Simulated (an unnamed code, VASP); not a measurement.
# Cross-check of BiBrO between VASP and the unnamed code

Aim: how closely do two programs agree when they are given the same cell, functional and k mesh?

Program: the unnamed code. Level of theory: plane waves, with VASP 6.6.1 beside it; band structure at PBE0. Results are calculated unless marked as measured.

The database entry behind the starting cell differs from later determinations by our own check (0.1 to 0.3 % short, probably kX units), so it need not match the best structure at ambient conditions.

## (1) Starting point

It takes space group P4/nmm (No. 129, tetragonal). Conventional cell: a = 3.916 Å, b = 3.916 Å, c = 8.077 Å, α = 90.00°, β = 90.00°, γ = 90.00°. Nearest to Bi lie 4 O at 2.32 Å and 4 Br at 3.18 Å. Nearest to Br lie 4 Bi at 3.18 Å. Nearest to O lie 4 Bi at 2.32 Å. Farther neighbours and most contacts between anions are not listed.

Structure file:

```xyz
6
Lattice="3.9160 0.0000 0.0000 0.0000 3.9160 0.0000 0.0000 0.0000 8.0770" Properties=species:S:1:pos:R:3 pbc="T T T"
Bi    0.0000    1.9580    1.2439
Bi    1.9580    0.0000    6.8331
Br    0.0000    1.9580    5.2743
Br    1.9580    0.0000    2.8027
O     0.0000    0.0000    0.0000
O     1.9580    1.9580    0.0000
```

## (2) VASP: band structure, PBE0

Levels along a path test the potential and the projectors away from the mesh points.

Lines of VASP's logs that name or quote its potential files are left out.

File INCAR:

```
SYSTEM = BiBrO
PREC = Accurate
ENCUT = 520
EDIFF = 1E-06
NELM = 100
ISMEAR = 0
SIGMA = 0.02
LREAL = .FALSE.
ALGO = Normal
LHFCALC = .TRUE.
AEXX = 0.25
GGA = PE
LASPH = .TRUE.
NBANDS = 34
PRECFOCK = Fast
HFRCUT = -1
LORBIT = 11
LWAVE = .FALSE.
LCHARG = .FALSE.
KPAR = 4
```

File POSCAR:

```
BiBrO
1.0
    3.9160000000      0.0000000000      0.0000000000
    0.0000000000      3.9160000000      0.0000000000
    0.0000000000      0.0000000000      8.0770000000
Bi Br O
2 2 2
Direct
    0.0000000000      0.5000000000      0.1540000000
    0.5000000000      0.0000000000      0.8460000000
    0.0000000000      0.5000000000      0.6530000000
    0.5000000000      0.0000000000      0.3470000000
    0.0000000000      0.0000000000      0.0000000000
    0.5000000000      0.5000000000      0.0000000000
```

File KPOINTS:

```
Automatic mesh
0
Gamma
4 4 2
0 0 0
```

File KPOINTS_OPT:

```
Line mode
6
Line-mode
Reciprocal
  0.00000000   0.00000000   0.00000000 GAMMA
  0.00000000   0.50000000   0.00000000 X

  0.00000000   0.50000000   0.00000000 X
  0.50000000   0.50000000   0.00000000 M

  0.50000000   0.50000000   0.00000000 M
  0.00000000   0.00000000   0.00000000 GAMMA

  0.00000000   0.00000000   0.00000000 GAMMA
  0.00000000   0.00000000   0.50000000 Z

  0.00000000   0.00000000   0.50000000 Z
  0.00000000   0.50000000   0.50000000 R

  0.00000000   0.50000000   0.50000000 R
  0.50000000   0.50000000   0.50000000 A

  0.50000000   0.50000000   0.50000000 A
  0.00000000   0.00000000   0.50000000 Z

  0.00000000   0.50000000   0.00000000 X
  0.00000000   0.50000000   0.50000000 R

  0.50000000   0.50000000   0.00000000 M
  0.50000000   0.50000000   0.50000000 A
```

The projector-augmented-wave data sets are Bi_d, Br and O (PBE family, release 64).

Command:

```
> mpirun -np 8 vasp_std
```

Numbers of over 12 decimals in the logs are rounded to 6 here.

The log of the run:

```text
[banner, memory and clock lines left out]
running    8 mpi-ranks, on    1 nodes
 distrk:  each k-point on    2 cores,    4 groups
 distr:  one band on    1 cores,    2 groups

 POSCAR found type information on POSCAR BiBrO
 POSCAR found :  3 types and       6 ions
|                                                                             |
|           W    W    AA    RRRRR   N    N  II  N    N   GGGG   !!!           |
|           W    W   A  A   R    R  NN   N  II  NN   N  G    G  !!!           |
|           W    W  A    A  R    R  N N  N  II  N N  N  G       !!!           |
|           W WW W  AAAAAA  RRRRR   N  N N  II  N  N N  G  GGG   !            |
|           WW  WW  A    A  R   R   N   NN  II  N   NN  G    G                |
|           W    W  A    A  R    R  N    N  II  N    N   GGGG   !!!           |
|                                                                             |
|     For optimal performance we recommend to set                             |
|       NCORE = 2 up to number-of-cores-per-socket                            |
|     NCORE specifies how many cores store one orbital (NPAR=cpu/NCORE).      |
|     This setting can greatly improve the performance of VASP for DFT.       |
|     The default, NCORE=1 might be grossly inefficient on modern             |
|     multi-core architectures or massively parallel machines. Do your        |
|     Unfortunately you need to use the default for GW and RPA                |
|     calculations (for HF NCORE is supported but not extensively tested      |
|     yet).                                                                   |
|                                                                             |

 LDA part: xc-table for (Slater+PW92), standard interpolation
 found WAVECAR, reading the header
 POSCAR, INCAR and KPOINTS ok, starting setup
 FFT: planning ... GRIDC
 FFT: planning ... GRID_SOFT
 FFT: planning ... GRID
 HFRCUT set to (new)   9.817455
 reading WAVECAR
 the WAVECAR file was read successfully
 initial charge from wavefunction
 entering main loop
       N       E                     dE             d eps       ncg     rms          rms(c)
DAV:   1    -0.373385637577E+02   -0.37339E+02   -0.13874E+00  1030   0.106E+01    0.167E+00
DAV:   2    -0.373429440410E+02   -0.43803E-02   -0.21528E-01   904   0.329E+00    0.116E+00
DAV:   3    -0.373326052165E+02    0.10339E-01   -0.72286E-02  1138   0.173E+00    0.700E-01
DAV:   4    -0.373315537691E+02    0.10514E-02   -0.86606E-03   856   0.645E-01    0.415E-01
DAV:   5    -0.373310068580E+02    0.54691E-03   -0.55621E-03  1100   0.515E-01    0.228E-01
DAV:   6    -0.373310796257E+02   -0.72768E-04   -0.69739E-04   888   0.158E-01    0.152E-01
DAV:   7    -0.373309642877E+02    0.11534E-03   -0.14114E-04  1172   0.109E-01    0.866E-02
DAV:   8    -0.373309696011E+02   -0.53134E-05   -0.10934E-04   880   0.566E-02    0.483E-02
DAV:   9    -0.373309642262E+02    0.53749E-05   -0.10299E-05   908   0.313E-02    0.260E-02
DAV:  10    -0.373309648818E+02   -0.65566E-06   -0.91526E-06   778   0.193E-02
   1 F= -.37330965E+02 E0= -.37330965E+02  d E =-.566162E-21
 Start KPOINTS_OPT (optional k-point list driver)
k-point batch [1-12\54]
       N       E                     dE             ncg
DAV:   1     0.291486368188E+04   -0.11657E+05      816
DAV:   2    -0.487885741561E+04   -0.77937E+04      840
DAV:   3    -0.622614664094E+04   -0.13473E+04      936
DAV:   4    -0.634993506682E+04   -0.12379E+03      922
DAV:   5    -0.635449304320E+04   -0.45580E+01     1114
DAV:   6    -0.635463201012E+04   -0.13897E+00     1048
DAV:   7    -0.635463585356E+04   -0.38434E-02     1174
DAV:   8    -0.635463597259E+04   -0.11903E-03      994
DAV:   9    -0.635463597552E+04   -0.29302E-05      672
DAV:  10    -0.635463597566E+04   -0.13934E-06      656
[...]
k-point batch [49-54\54]
       N       E                     dE             ncg
DAV:   1     0.104620725952E+05   -0.10793E+05      408
DAV:   2     0.654741748609E+04   -0.39147E+04      448
DAV:   3     0.596314272080E+04   -0.58427E+03      480
DAV:   4     0.592556616457E+04   -0.37577E+02      464
DAV:   5     0.592430791500E+04   -0.12582E+01      546
DAV:   6     0.592427363191E+04   -0.34283E-01      546
DAV:   7     0.592427277240E+04   -0.85951E-03      564
DAV:   8     0.592427275818E+04   -0.14221E-04      516
DAV:   9     0.592427275798E+04   -0.20314E-06      332
```

From OUTCAR (step 2):

```text
ion  position               nearest neighbor table
   1  0.000  0.500  0.154-   5 2.32   6 2.32   5 2.32   6 2.32   4 3.18   4 3.18   4 3.18   4 3.18
                             2 3.72   2 3.72   2 3.72   2 3.72
   2  0.500  0.000  0.846-   5 2.32   6 2.32   6 2.32   5 2.32   3 3.18   3 3.18   3 3.18   3 3.18
                             1 3.72   1 3.72   1 3.72   1 3.72
   3  0.000  0.500  0.653-   2 3.18   2 3.18   2 3.18   2 3.18
   4  0.500  0.000  0.347-   1 3.18   1 3.18   1 3.18   1 3.18
   5  0.000  0.000  0.000-   1 2.32   2 2.32   1 2.32   2 2.32
   6  0.500  0.500  0.000-   1 2.32   2 2.32   2 2.32   1 2.32

  LATTYP: Found a simple tetragonal cell.
 ALAT       =     3.9160000000
 C/A-ratio  =     2.0625638407

 Subroutine GETGRP returns: Found 16 space group operations
 (whereof  8 operations were pure point group operations)

The static configuration has the point symmetry D_2d.
 The point group associated with its full space group is D_4h.

 Found     12 irreducible k-points:

   k-points           NKPTS =     12   k-points in BZ     NKDIM =     32   number of bands    NBANDS=     34

   dimension x,y,z NGX =    30 NGY =   30 NGZ =   60
   dimension x,y,z NGXF=    60 NGYF=   60 NGZF=  120

   ENCUT  =  520.0 eV  38.22 Ry    6.18 a.u.   7.28  7.28 15.02*2*pi/ulx,y,z

   NELECT =      56.0000    total number of electrons

 k-points in reciprocal lattice and weights: Automatic mesh
   0.00000000  0.00000000  0.00000000       0.031
   0.25000000  0.00000000  0.00000000       0.125
   0.50000000  0.00000000  0.00000000       0.062
   0.25000000  0.25000000  0.00000000       0.125
   0.50000000  0.25000000  0.00000000       0.125
   0.50000000  0.50000000  0.00000000       0.031
   0.00000000  0.00000000  0.50000000       0.031
   0.25000000  0.00000000  0.50000000       0.125
   0.50000000  0.00000000  0.50000000       0.062
   0.25000000  0.25000000  0.50000000       0.125
   0.50000000  0.25000000  0.50000000       0.125
   0.50000000  0.50000000  0.50000000       0.031

  exchange ACFDT corr.  =         0.00000000  see jH, gK, PRB 81, 115126

 average (electrostatic) potential at core
       1 -99.6950       2 -99.6950       3 -55.7105       4 -55.7105       5 -63.4610
       6 -63.4610

 E-fermi :   3.2428

 k-point     1 :       0.0000    0.0000    0.0000
  band No.  band energies     occupation
    ...
     24       1.9781      2.00000
     25       1.9781      2.00000
     26       2.2895      2.00000
     27       2.2895      2.00000
     28       2.4876      2.00000
     29       7.2304      0.00000
     30       8.1654      0.00000
     31       9.9845      0.00000
     32       9.9845      0.00000
     33      11.8298      0.00000
    ...

 k-point     2 :       0.2500    0.0000    0.0000
  band No.  band energies     occupation
    ...
     24       2.1852      2.00000
     25       2.4517      2.00000
     26       2.6411      2.00000
     27       2.7242      2.00000
     28       3.0461      2.00000
     29       8.8887      0.00000
     30       9.1741      0.00000
     31       9.1953      0.00000
     32       9.7174      0.00000
     33      10.3106      0.00000
    ...

 k-point     3 :       0.5000    0.0000    0.0000
  band No.  band energies     occupation
    ...
     24       1.9302      2.00000
     25       2.5325      2.00000
     26       2.5325      2.00000
     27       3.0844      2.00000
     28       3.0844      2.00000
     29       9.3045      0.00000
     30       9.3045      0.00000
     31       9.8920      0.00000
     32       9.8920      0.00000
     33      10.5298      0.00000
    ...

  energy-cutoff  :      520.00
  volume of cell :      123.86
      direct lattice vectors                 reciprocal lattice vectors
     3.916000000  0.000000000  0.000000000     0.255362615  0.000000000  0.000000000
     0.000000000  3.916000000  0.000000000     0.000000000  0.255362615  0.000000000
     0.000000000  0.000000000  8.077000000     0.000000000  0.000000000  0.123808345

 POSITION                                       TOTAL-FORCE (eV/Angst)
 -----------------------------------------------------------------------------------
      0.00000      1.95800      1.24386        -0.000000      0.000000     -0.062204
      1.95800      0.00000      6.83314        -0.000000      0.000000      0.062204
      0.00000      1.95800      5.27428         0.000000     -0.000000      0.145300
      1.95800      0.00000      2.80272        -0.000000      0.000000     -0.145300
      0.00000      0.00000      0.00000         0.000000      0.000000     -0.000000
      1.95800      1.95800      0.00000        -0.000000     -0.000000     -0.000000
 -----------------------------------------------------------------------------------
    total drift:                                0.000014      0.000014      0.000001

  FREE ENERGIE OF THE ION-ELECTRON SYSTEM (eV)
  ---------------------------------------------------
  free  energy   TOTEN  =       -37.3309648818 eV

  energy  without entropy=      -37.3309648818  energy(sigma->0) =      -37.33096488

 total charge
# of ion       s       p       d       tot
------------------------------------------
    1        1.704   0.791  10.018  12.513
    2        1.704   0.791  10.018  12.513
    3        1.608   3.288   0.011   4.906
    4        1.608   3.288   0.011   4.906
    5        1.578   3.452   0.000   5.030
    6        1.578   3.452   0.000   5.030
--------------------------------------------------
tot          9.779  15.060  20.057  44.897

[... 3 further parts left out ...]
```

The k-mesh is coarse for unscreened exact exchange, which converges slowly with it. Spin-orbit coupling is off here; with elements this heavy it splits and shifts levels by tenths of an eV or more.

(Part 1 of 2 ends here.)

[Lines on the potential files, build, host, timing and source positions are cut from VASP's logs without a mark.]

[Logs are printed without paths, hosts, clocks, repeated set-up lines and the standing remarks that a program may print on its own settings, such as how far it seeks lower states.]

[Hosts, paths, dates, database ids (printed as entryN), source tags and the programs' standing remarks are cut or masked in the printed files.]
